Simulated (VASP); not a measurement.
# LaYSbAs: energy above the lowest point against volume scale, fitted and tested on a withheld row

System: LaYSbAs, 1 La, 1 Sb, 1 Y and 1 As in the cell, space group R3m. It takes the structure of COD entry 1527913, LaAs (space group 225 there), with some of its atoms replaced by other elements, volume scaled by an estimate. From the study “LaYSbAs: structure and properties in VASP”.

Method: SCAN; plane waves and PAW (La, Sb, Y_sv, As); invented cell (VASP 6.6.1). Settings shared by all rows: PAW release PBE 64, 6×6×6 k-mesh, ENCUT 400 eV, ISMEAR -1, SIGMA 0.05 eV. Spin-orbit coupling is left out, and with elements this heavy it would split and shift bands near the Fermi level. The k-sampling is coarse for a metal, so the Fermi level, pressures and the shape of the cell carry errors. All values are for a static lattice at zero temperature.

Results; the value marked ? is withheld:

```
volume scale  energy above the lowest point (meV/atom)
        0.94                                     25.57
        0.96                                     11.38
        0.98                                      3.05
           1                                      0.00
        1.02                                      1.78
        1.04                                      7.99
        1.06                                         ?
```

**Question.** Choose a law, fit it, and give the withheld energy above the lowest point (volume scale = 1.06).

**Law.** Energy against volume follows the Birch–Murnaghan form, which is a polynomial in the Eulerian strain: third order, a cubic in t = (V/1)^(−2/3) − 1. In symbols, E = c0 + c1 t + c2 t² + c3 t³, with energy above the lowest point in meV/atom.

**Fit.** Least squares on 6 rows gives c0 = -0.0029872, c1 = 41.346, c2 = 13536.2 and c3 = -2378.05.

```
volume scale          t  computed     fit  computed − fit
        0.94   0.042113     25.57  25.567           0.003
        0.96   0.027588     11.38  11.390          -0.010
        0.98    0.01356      3.05   3.041           0.009
           1          0      0.00  -0.003           0.003
        1.02  -0.013115      1.78   1.788          -0.008
        1.04  -0.025808      7.99   7.987           0.003
```

The slope vanishes at t = -0.001527, so the minimum lies at V = 1 × (1 + t)^(−3/2) = 1.002.

Shape and fractional positions are held, so this modulus can lie above that of a cell free to relax.

**Prediction.** At volume scale = 1.06, t = -0.038101, so the law predicts 18.204 meV/atom. The computed value is 18.26 meV/atom, 0.056 above the prediction. The row lies beyond the fitted rows, so this is an extrapolation. The miss is 8 times the rms residual of the fit, 0.007.

Measured cost of this study's runs, whether or not they are used above (VASP, SCF, SCAN, LaYSbAs, 4 atoms, k-mesh 6×6×6, cutoff 400 eV): 7 runs, 2.7 to 4 min each, on 2 MPI ranks of Intel Xeon 6975P-C (Granite Rapids), shared host.

[Lines on the potential files, build, host, timing and source positions are cut from VASP's logs without a mark.]

[Logs are printed without paths, hosts, clocks, repeated set-up lines and the standing remarks that a program may print on its own settings, such as how far it seeks lower states.]

[Hosts, paths, dates, database ids (printed as entryN), source tags and the programs' standing remarks are cut or masked in the printed files.]

[A measured line is paired with the nearest computed mode of its activity, which favours agreement.]

[In band tables of VASP the shares of atoms and orbitals are scaled to a sum of 1 inside the atoms' spheres.]
